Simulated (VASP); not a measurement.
Wanted: the native input for a VASP 6.6.1 run.

- Task: relaxation of cell and atoms
- Functional: PBE
- Potentials or basis: VASP PAW PBE potentials, release 64 (Sc_sv, Si)
- Cutoff: 600 eV
- k mesh: 12 × 12 × 12
- Occupations: gaussian, width 0.1 eV
- Spin: no spin polarisation
- Dipole correction: no
- Further INCAR settings: ALGO = Fast; EDIFF = 1e-07; IBRION = 2; EDIFFG = -0.005; NSW = 100; ISIF = 3

The structure of ScSi2 lies in POSCAR:

```
ScSi2
1.0
    4.0314677780      0.0000000000      0.0000000000
   -2.0157338890      3.4913535103      0.0000000000
    0.0000000000      0.0000000000      3.6087449891
Sc Si
1 2
Direct
    0.0000000000      0.0000000000      0.0000000000
    0.3333333333      0.6666666667      0.5000000000
    0.6666666667      0.3333333333      0.5000000000
```

One way to write it, as run:

INCAR

```
SYSTEM = ScSi2
ALGO = Fast
EDIFF = 1E-7
EDIFFG = -0.005
ENCUT = 600
GGA = PE
IBRION = 2
ISIF = 3
ISMEAR = 0
LASPH = .TRUE.
LCHARG = .FALSE.
LREAL = .FALSE.
LWAVE = .FALSE.
NELM = 80
NSW = 100
PREC = Accurate
SIGMA = 0.1
```

KPOINTS

```
k-points
0
G
  12 12 12
  0 0 0
```

Potentials or basis: VASP PAW PBE potentials, release 64 (Sc_sv, Si).

The run is started by

```bash
$ cat potpaw_PBE.64/Sc_sv/POTCAR potpaw_PBE.64/Si/POTCAR > POTCAR
$ mpirun -np 1 vasp_std > vasp.out
```

Results of the run:

```
Relaxed volume                         : 16.99 Å³/atom
Relaxed cell                           : a = 4.036 Å, b = 4.036 Å, c = 3.612 Å, α = 90.00°, β = 90.00°, γ = 120.00°
Space group after relaxing (to 0.05 Å) : P6/mmm (No. 191)
Energy gained by relaxing              : 0.1 meV/atom
Ionic steps                            : 3
Pressure after relaxing                : 0.0 GPa
Band gap on the k mesh                 : none (metal or under the smearing width)
```

It took 2.3 min on 1 thread of Intel(R) Xeon(R) Platinum 8488C (Sapphire Rapids) (shared host), peak memory 0.26 GiB.
